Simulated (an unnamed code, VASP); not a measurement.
# Cross-check of Al32HO47 (H_O) between VASP and the unnamed code

One calculation is typed for both programs; each brings its own data sets. How far apart do they land? Of the first pair: The structure shown is the start of the unnamed-code relaxation below; VASP solves that cell, so the two are compared at the walk's first step.

Main program and level: unnamed code; plane waves, with VASP 6.6.1 beside it; PBEsol.

## Step 1: Set-up

The cell holds 80 atoms: 32 Al, 47 O and 1 H. Its edges and angles: a = 10.280 Å, b = 10.280 Å, c = 10.280 Å, α = 55.3°, β = 55.3°, γ = 55.3°. It derives from Al2O3 (Al2O3 (R-3c)). Nearest the centre at fractional (0.625, 0.278, 0.472): H80 at 0.05 Å, Al17 at 1.85 Å, Al2 at 1.85 Å, Al23 at 1.94 Å, Al24 at 1.98 Å, O40 at 2.51 Å, O79 at 2.55 Å, O65 at 2.61 Å. The cell carries charge +1.

## Step 2: unnamed code: relaxation, PBEsol

The unnamed code runs on its default PAW (the set named soft_2) files.

The two programs are compared at the cell with which this relaxation starts, whose forces are those of its first step.

Input file input.yaml:

```yaml
crystal:
  lattice:
    - [4.77386743, 2.75619364, 8.67653806]
    - [-4.77386743, 2.75619364, 8.67653806]
    - [0.0, -5.51238729, 8.67653806]
  atoms:
    - { symbol: Al, position: [0.32396044, 0.32396044, 0.32396044] }
    - { symbol: Al, position: [0.42603956, 0.42603956, 0.42603956] }
    - { symbol: Al, position: [0.07396044, 0.07396044, 0.07396044] }
    - { symbol: Al, position: [0.17603956, 0.17603956, 0.17603956] }
    - { symbol: O, position: [0.22207012, 0.02792988, 0.375] }
    - { symbol: O, position: [0.47207012, 0.125, 0.27792988] }
    - { symbol: O, position: [0.02792988, 0.375, 0.22207012] }
    - { symbol: O, position: [0.375, 0.22207012, 0.02792988] }
    - { symbol: O, position: [0.125, 0.27792988, 0.47207012] }
    - { symbol: O, position: [0.27792988, 0.47207012, 0.125] }
    - { symbol: Al, position: [0.32396044, 0.32396044, 0.82396044] }
    - { symbol: Al, position: [0.42603956, 0.42603956, 0.92603956] }
    - { symbol: Al, position: [0.07396044, 0.07396044, 0.57396044] }
    - { symbol: Al, position: [0.17603956, 0.17603956, 0.67603956] }
    - { symbol: O, position: [0.22207012, 0.02792988, 0.875] }
    - { symbol: O, position: [0.47207012, 0.125, 0.77792988] }
    - { symbol: O, position: [0.02792988, 0.375, 0.72207012] }
    - { symbol: O, position: [0.375, 0.22207012, 0.52792988] }
    - { symbol: O, position: [0.125, 0.27792988, 0.97207012] }
    - { symbol: O, position: [0.27792988, 0.47207012, 0.625] }
    - { symbol: Al, position: [0.32396044, 0.82396044, 0.32396044] }
    - { symbol: Al, position: [0.42603956, 0.92603956, 0.42603956] }
    - { symbol: Al, position: [0.07396044, 0.57396044, 0.07396044] }
    - { symbol: Al, position: [0.17603956, 0.67603956, 0.17603956] }
    - { symbol: O, position: [0.22207012, 0.52792988, 0.375] }
    - { symbol: O, position: [0.47207012, 0.625, 0.27792988] }
    - { symbol: O, position: [0.02792988, 0.875, 0.22207012] }
    - { symbol: O, position: [0.375, 0.72207012, 0.02792988] }
    - { symbol: O, position: [0.125, 0.77792988, 0.47207012] }
    - { symbol: O, position: [0.27792988, 0.97207012, 0.125] }
    - { symbol: Al, position: [0.32396044, 0.82396044, 0.82396044] }
    - { symbol: Al, position: [0.42603956, 0.92603956, 0.92603956] }
    - { symbol: Al, position: [0.07396044, 0.57396044, 0.57396044] }
    - { symbol: Al, position: [0.17603956, 0.67603956, 0.67603956] }
    - { symbol: O, position: [0.22207012, 0.52792988, 0.875] }
    - { symbol: O, position: [0.47207012, 0.625, 0.77792988] }
    - { symbol: O, position: [0.02792988, 0.875, 0.72207012] }
    - { symbol: O, position: [0.375, 0.72207012, 0.52792988] }
    - { symbol: O, position: [0.125, 0.77792988, 0.97207012] }
    - { symbol: O, position: [0.27792988, 0.97207012, 0.625] }
    - { symbol: Al, position: [0.82396044, 0.32396044, 0.32396044] }
    - { symbol: Al, position: [0.92603956, 0.42603956, 0.42603956] }
    - { symbol: Al, position: [0.57396044, 0.07396044, 0.07396044] }
    - { symbol: Al, position: [0.67603956, 0.17603956, 0.17603956] }
    - { symbol: O, position: [0.72207012, 0.02792988, 0.375] }
    - { symbol: O, position: [0.97207012, 0.125, 0.27792988] }
    - { symbol: O, position: [0.52792988, 0.375, 0.22207012] }
    - { symbol: O, position: [0.875, 0.22207012, 0.02792988] }
    - { symbol: H, position: [0.625, 0.27792988, 0.47207012] }
    - { symbol: O, position: [0.77792988, 0.47207012, 0.125] }
    - { symbol: Al, position: [0.82396044, 0.32396044, 0.82396044] }
    - { symbol: Al, position: [0.92603956, 0.42603956, 0.92603956] }
    - { symbol: Al, position: [0.57396044, 0.07396044, 0.57396044] }
    - { symbol: Al, position: [0.67603956, 0.17603956, 0.67603956] }
    - { symbol: O, position: [0.72207012, 0.02792988, 0.875] }
    - { symbol: O, position: [0.97207012, 0.125, 0.77792988] }
    - { symbol: O, position: [0.52792988, 0.375, 0.72207012] }
    - { symbol: O, position: [0.875, 0.22207012, 0.52792988] }
    - { symbol: O, position: [0.625, 0.27792988, 0.97207012] }
    - { symbol: O, position: [0.77792988, 0.47207012, 0.625] }
    - { symbol: Al, position: [0.82396044, 0.82396044, 0.32396044] }
    - { symbol: Al, position: [0.92603956, 0.92603956, 0.42603956] }
    - { symbol: Al, position: [0.57396044, 0.57396044, 0.07396044] }
    - { symbol: Al, position: [0.67603956, 0.67603956, 0.17603956] }
    - { symbol: O, position: [0.72207012, 0.52792988, 0.375] }
    - { symbol: O, position: [0.97207012, 0.625, 0.27792988] }
    - { symbol: O, position: [0.52792988, 0.875, 0.22207012] }
    - { symbol: O, position: [0.875, 0.72207012, 0.02792988] }
    - { symbol: O, position: [0.625, 0.77792988, 0.47207012] }
    - { symbol: O, position: [0.77792988, 0.97207012, 0.125] }
    - { symbol: Al, position: [0.82396044, 0.82396044, 0.82396044] }
    - { symbol: Al, position: [0.92603956, 0.92603956, 0.92603956] }
    - { symbol: Al, position: [0.57396044, 0.57396044, 0.57396044] }
    - { symbol: Al, position: [0.67603956, 0.67603956, 0.67603956] }
    - { symbol: O, position: [0.72207012, 0.52792988, 0.875] }
    - { symbol: O, position: [0.97207012, 0.625, 0.77792988] }
    - { symbol: O, position: [0.52792988, 0.875, 0.72207012] }
    - { symbol: O, position: [0.875, 0.72207012, 0.52792988] }
    - { symbol: O, position: [0.625, 0.77792988, 0.97207012] }
    - { symbol: O, position: [0.77792988, 0.97207012, 0.625] }
  host:
    repeats: [2, 2, 2]
    atoms:
      - { symbol: Al, position: [0.64792089, 0.64792089, 0.64792089] }
      - { symbol: Al, position: [0.85207911, 0.85207911, 0.85207911] }
      # ... 8 more atoms of the perfect host
total_charge: 1
basis:
  ecutwfc: 420
  xc_grid: 2
hamiltonian:
  xc: pbesol
kpoints:
  mp_grid: { grid: [1, 1, 1], shift: [0.25, 0.25, 0.25] }
scf:
  occupations: { method: fixed }
  max_iter: 60
output:
  forces: true
  charged_corrections:
    epsilon: [3.3, 3.3, 3.26]
    static_epsilon: [9.72, 9.72, 11.81]
    defect_position: [0.625, 0.278073, 0.471927]
relax:
  f_tol: 0.02
  max_steps: 80
  random_displacement: { amplitude: 0.05, seed: 3379 }
checkpoint:
  write: "../qp1.relax.run"
  compress: false
  write_wavefunctions: true
  write_every: 100000
```

The run is started by

```sh
$ dft run input.yaml --threads 8 --pin off --max-ram 22609MiB --backend cpu --events-out ev --progress --plain --runs-dir out
```

Numbers of over 12 decimals in the logs are rounded to 6 here.

Output:

```text
Engine: dft, aarch64-unknown-linux-gnu
Pseudopotentials: kind: paw
Pseudopotential: Al, paw, valence charge 3, recommended cutoff 420 eV (normal), Al.paw
Pseudopotential: O, paw, valence charge 6, recommended cutoff 420 eV (normal), O.paw
Pseudopotential: H, paw, valence charge 1, recommended cutoff 420 eV (normal), H.paw
Functional definition: PBEsol
  exchange = pbesol_x
  correlation = pbesol_c
Crystal: 80 atoms, lattice volume = 684.980 Å³
Basis set: ecut = 420 eV, 13367 PW (Γ), exchange–correlation on 144×144×144 points (8 copies of the dense FFT grid, shifted against one another)
Bands: 269, of which v1, the nominal top of the filled ones, is band 189 counted from 1 (188 counted from 0)
Symmetry: 1 space group operations
k-points: 1
Non-local potential: Al, projectors of the file, l = 0: 2, l = 1: 2, l = 2: 1
Non-local potential: O, projectors of the file, l = 0: 2, l = 1: 2, l = 2: 1
Non-local potential: H, projectors of the file, l = 0: 2, l = 1: 1
PAW form: soft (Blöchl's): semilocal exchange-correlation on the pseudo side does not see the compensation charge
PAW frozen core: Al, regenerated for the run's functional, and the local potential with it (the file was generated under x = pbe(κ = 0.804, μ = 0.219515), c = pbe(β = 0.066725))
PAW frozen core: O, regenerated for the run's functional, and the local potential with it (the file was generated under x = pbe(κ = 0.804, μ = 0.219515), c = pbe(β = 0.066725))
PAW one-centre angular grid: Al, 110 points (default); XC on 64 Gauss nodes
PAW one-centre angular grid: O, 110 points (default); XC on 64 Gauss nodes
PAW one-centre angular grid: H, 110 points (default); XC on 64 Gauss nodes
Initial density: superposition of atomic densities (neutral atoms scaled as one to the charged cell's electrons: chi_scale 0, normalization atom), corrected by the library's trained network
Initial wavefunctions: pseudopotential atomic-orbital guess
Functional: x = pbesol(κ = 0.804, μ = 0.123457), c = pbesol(β = 0.046)
SCF iter   1: F=—  HF=-43290.468543 eV  |F-HF|=—  |Δ(HF+E_count)|=         —  Δρ=9.97e-3  dr2=7.79e-1  ethr=1.77e-3  ⟨swp⟩=4.0  Hψ=855  notcnv=0  defer=77
preconditioner: auto → Resta (q_TF=auto, 2.471 Å⁻¹)  ε∞=3.6  [insulator: Δε(μ)=5.286 eV  Ē_g=17.231 eV  n_scr=174 (ndim 8)  ℏωp=27.6 eV  f_vac=0.000  ε∞_Penn≈3.6]
SCF iter   2: F=—  HF=-43290.242759 eV  |F-HF|=—  |Δ(HF+E_count)|=   2.26e-1  Δρ=2.24e-3  dr2=1.14e-1  ethr=2.06e-4  ⟨swp⟩=2.0  Hψ=386  notcnv=0  defer=78
SCF iter   3: F=—  HF=-43290.212082 eV  |F-HF|=—  |Δ(HF+E_count)|=   3.07e-2  Δρ=1.20e-3  dr2=2.18e-2  ethr=3.00e-5  ⟨swp⟩=3.0  Hψ=339  notcnv=0  defer=78
SCF iter   4: F=—  HF=-43290.205049 eV  |F-HF|=—  |Δ(HF+E_count)|=   7.03e-3  Δρ=4.24e-4  dr2=8.67e-4  ethr=5.78e-6  ⟨swp⟩=3.0  Hψ=423  notcnv=0  defer=78
SCF iter   5: F=—  HF=-43290.205467 eV  |F-HF|=—  |Δ(HF+E_count)|=   4.19e-4  Δρ=2.70e-4  dr2=3.62e-4  ethr=2.29e-7  ⟨swp⟩=2.0  Hψ=384  notcnv=0  defer=78
SCF iter   6: F=-43290.205374 eV  HF=-43290.205373 eV  |F-HF|=1.17e-6  |Δ(HF+E_count)|=   9.48e-5  Δρ=3.21e-5  dr2=4.13e-6  ethr=2.65e-9  ⟨swp⟩=3.0  Hψ=1024  notcnv=0
SCF 1 converged in 6 iterations: F = -43290.205374 eV  dr2 = 4.13e-6
  greatest PAW one-centre occupation: 0.859 electrons in one spin orbital (limit 2), on the O atom at site 15 (counted from 0), in its partial waves of l = 0
relax step   1: F+E_penalty+E_count = -43290.20537375 eV  Δ(F+E_penalty+E_count) = +0.000e0 eV  max|allowed force component| = 2.555e0 eV/Å  Δτ_max = 0.0000 Å  (6 SCF iters, dr2 threshold 1.00e-5 eV, accepted)
Initial density: handed on by an earlier stage of this run
Initial wavefunctions: those handed on with the density
iter 1 solved again at ethr=7.25e-5 eV; its pass at ethr=3.10e-3 eV (dr2=2.74e-1 eV) is discarded
SCF iter   1: F=—  HF=-43292.327957 eV  |F-HF|=—  |Δ(HF+E_count)|=         —  Δρ=6.11e-3  dr2=2.73e-1  ethr=7.25e-5  ⟨swp⟩=1.0  Hψ=848  notcnv=0  defer=77
preconditioner: auto → Resta (q_TF=auto, 2.471 Å⁻¹)  ε∞=3.6  [insulator: Δε(μ)=5.657 eV  Ē_g=17.249 eV  n_scr=174 (ndim 8)  ℏωp=27.6 eV  f_vac=0.000  ε∞_Penn≈3.6]
SCF iter   2: F=—  HF=-43292.257959 eV  |F-HF|=—  |Δ(HF+E_count)|=   7.00e-2  Δρ=3.12e-3  dr2=7.52e-2  ethr=7.23e-5  ⟨swp⟩=3.0  Hψ=337  notcnv=0  defer=78
SCF iter   3: F=—  HF=-43292.236198 eV  |F-HF|=—  |Δ(HF+E_count)|=   2.18e-2  Δρ=1.31e-3  dr2=9.11e-3  ethr=1.99e-5  ⟨swp⟩=3.0  Hψ=399  notcnv=0  defer=78
SCF iter   4: F=—  HF=-43292.233861 eV  |F-HF|=—  |Δ(HF+E_count)|=   2.34e-3  Δρ=2.93e-4  dr2=5.65e-4  ethr=2.41e-6  ⟨swp⟩=2.0  Hψ=374  notcnv=0  defer=78
SCF iter   5: F=-43292.233748 eV  HF=-43292.233767 eV  |F-HF|=1.93e-5  |Δ(HF+E_count)|=   9.45e-5  Δρ=8.30e-5  dr2=3.76e-5  ethr=2.65e-8  ⟨swp⟩=2.0  Hψ=797  notcnv=0
SCF 2 converged in 5 iterations: F = -43292.233748 eV  dr2 = 3.76e-5
  greatest PAW one-centre occupation: 0.859 electrons in one spin orbital (limit 2), on the O atom at site 54 (counted from 0), in its partial waves of l = 0
[...]
--- Relaxed structure (5 steps of the walk, 5 accepted, 0 SCFs on fresh bases) ---
  F+E_penalty+E_count = -43293.09633965 eV   max|allowed force component| = 5.536e-3 eV/Å
  atoms:
    - { symbol: Al, position: [0.322819, 0.323785, 0.322143] }
    - { symbol: Al, position: [0.415229, 0.433780, 0.421841] }
    - { symbol: Al, position: [0.073567, 0.075356, 0.073095] }
    - { symbol: Al, position: [0.179376, 0.175851, 0.173853] }
    - { symbol: O, position: [0.221797, 0.029030, 0.374667] }
    - { symbol: O, position: [0.471720, 0.125442, 0.278490] }
    - { symbol: O, position: [0.031049, 0.375024, 0.221469] }
    - { symbol: O, position: [0.377379, 0.222131, 0.025143] }
    - { symbol: O, position: [0.124812, 0.277891, 0.472635] }
    - { symbol: O, position: [0.278006, 0.472710, 0.124314] }
    - { symbol: Al, position: [0.324032, 0.325763, 0.821504] }
    - { symbol: Al, position: [0.426160, 0.426070, 0.925964] }
    - { symbol: Al, position: [0.074112, 0.073996, 0.573896] }
    - { symbol: Al, position: [0.175515, 0.176632, 0.676526] }
    - { symbol: O, position: [0.223132, 0.028853, 0.874372] }
    - { symbol: O, position: [0.475971, 0.128490, 0.769943] }
    - { symbol: O, position: [0.027830, 0.375857, 0.721495] }
    - { symbol: O, position: [0.377659, 0.223425, 0.527101] }
    - { symbol: O, position: [0.125738, 0.278774, 0.971075] }
    - { symbol: O, position: [0.279127, 0.472858, 0.622541] }
    - { symbol: Al, position: [0.323374, 0.824966, 0.324422] }
    - { symbol: Al, position: [0.425696, 0.925967, 0.426767] }
    - { symbol: Al, position: [0.075077, 0.574889, 0.072426] }
    - { symbol: Al, position: [0.174557, 0.678101, 0.175636] }
    - { symbol: O, position: [0.218579, 0.529054, 0.375502] }
    - { symbol: O, position: [0.471797, 0.624917, 0.278386] }
    - { symbol: O, position: [0.026259, 0.877167, 0.222488] }
    - { symbol: O, position: [0.374085, 0.722357, 0.029054] }
    - { symbol: O, position: [0.123890, 0.779443, 0.471755] }
    - { symbol: O, position: [0.277787, 0.973511, 0.124632] }
    - { symbol: Al, position: [0.323606, 0.822916, 0.824422] }
    - { symbol: Al, position: [0.424797, 0.925898, 0.927560] }
    - { symbol: Al, position: [0.070247, 0.576667, 0.574675] }
    - { symbol: Al, position: [0.176058, 0.677426, 0.675169] }
    - { symbol: O, position: [0.223368, 0.528040, 0.873358] }
    - { symbol: O, position: [0.472137, 0.624035, 0.777535] }
    - { symbol: O, position: [0.026498, 0.876149, 0.721676] }
    - { symbol: O, position: [0.374746, 0.722744, 0.527696] }
    - { symbol: O, position: [0.124812, 0.778442, 0.972087] }
    - { symbol: O, position: [0.278205, 0.972886, 0.625140] }
    - { symbol: Al, position: [0.834400, 0.328685, 0.316744] }
    - { symbol: Al, position: [0.926809, 0.428381, 0.426740] }
    - { symbol: Al, position: [0.573516, 0.073843, 0.076739] }
    - { symbol: Al, position: [0.675925, 0.177459, 0.176051] }
[...]
- { symbol: H, position: [0.624823, 0.289742, 0.460742] }
[...]
- { symbol: Al, position: [0.823929, 0.323761, 0.824555] }
    - { symbol: Al, position: [0.926247, 0.426103, 0.925563] }
    - { symbol: Al, position: [0.570068, 0.064344, 0.580034] }
    - { symbol: Al, position: [0.679559, 0.170482, 0.686190] }
[...]
- { symbol: Al, position: [0.823466, 0.824558, 0.324462] }
    - { symbol: Al, position: [0.925596, 0.929024, 0.424764] }
    - { symbol: Al, position: [0.574158, 0.574934, 0.072856] }
    - { symbol: Al, position: [0.675465, 0.677671, 0.175592] }
[...]
- { symbol: O, position: [0.624951, 0.778407, 0.472092] }
    - { symbol: O, position: [0.777488, 0.972989, 0.126497] }
    - { symbol: Al, position: [0.824834, 0.822961, 0.824629] }
    - { symbol: Al, position: [0.926020, 0.926102, 0.927616] }
    - { symbol: Al, position: [0.573698, 0.574471, 0.573065] }
    - { symbol: Al, position: [0.676101, 0.673793, 0.676682] }
    - { symbol: O, position: [0.722054, 0.527897, 0.875273] }
    - { symbol: O, position: [0.971843, 0.625887, 0.777018] }
    - { symbol: O, position: [0.527096, 0.871132, 0.725313] }
    - { symbol: O, position: [0.872248, 0.725374, 0.528395] }
    - { symbol: O, position: [0.624813, 0.779149, 0.971379] }
    - { symbol: O, position: [0.773666, 0.980567, 0.622046] }
```

Run time: 27 s. Hardware: 8 threads of Arm Neoverse V2, shared host; peak memory 1.4 GiB.

(Part 1 of 3 ends here.)

[Lines on the potential files, build, host, timing and source positions are cut from VASP's logs without a mark.]

[Logs are printed without paths, hosts, clocks, repeated set-up lines and the standing remarks that a program may print on its own settings, such as how far it seeks lower states.]

[Hosts, paths, dates, database ids (printed as entryN), source tags and the programs' standing remarks are cut or masked in the printed files.]

[VASP runs that did not converge can be left out without a line of their own.]
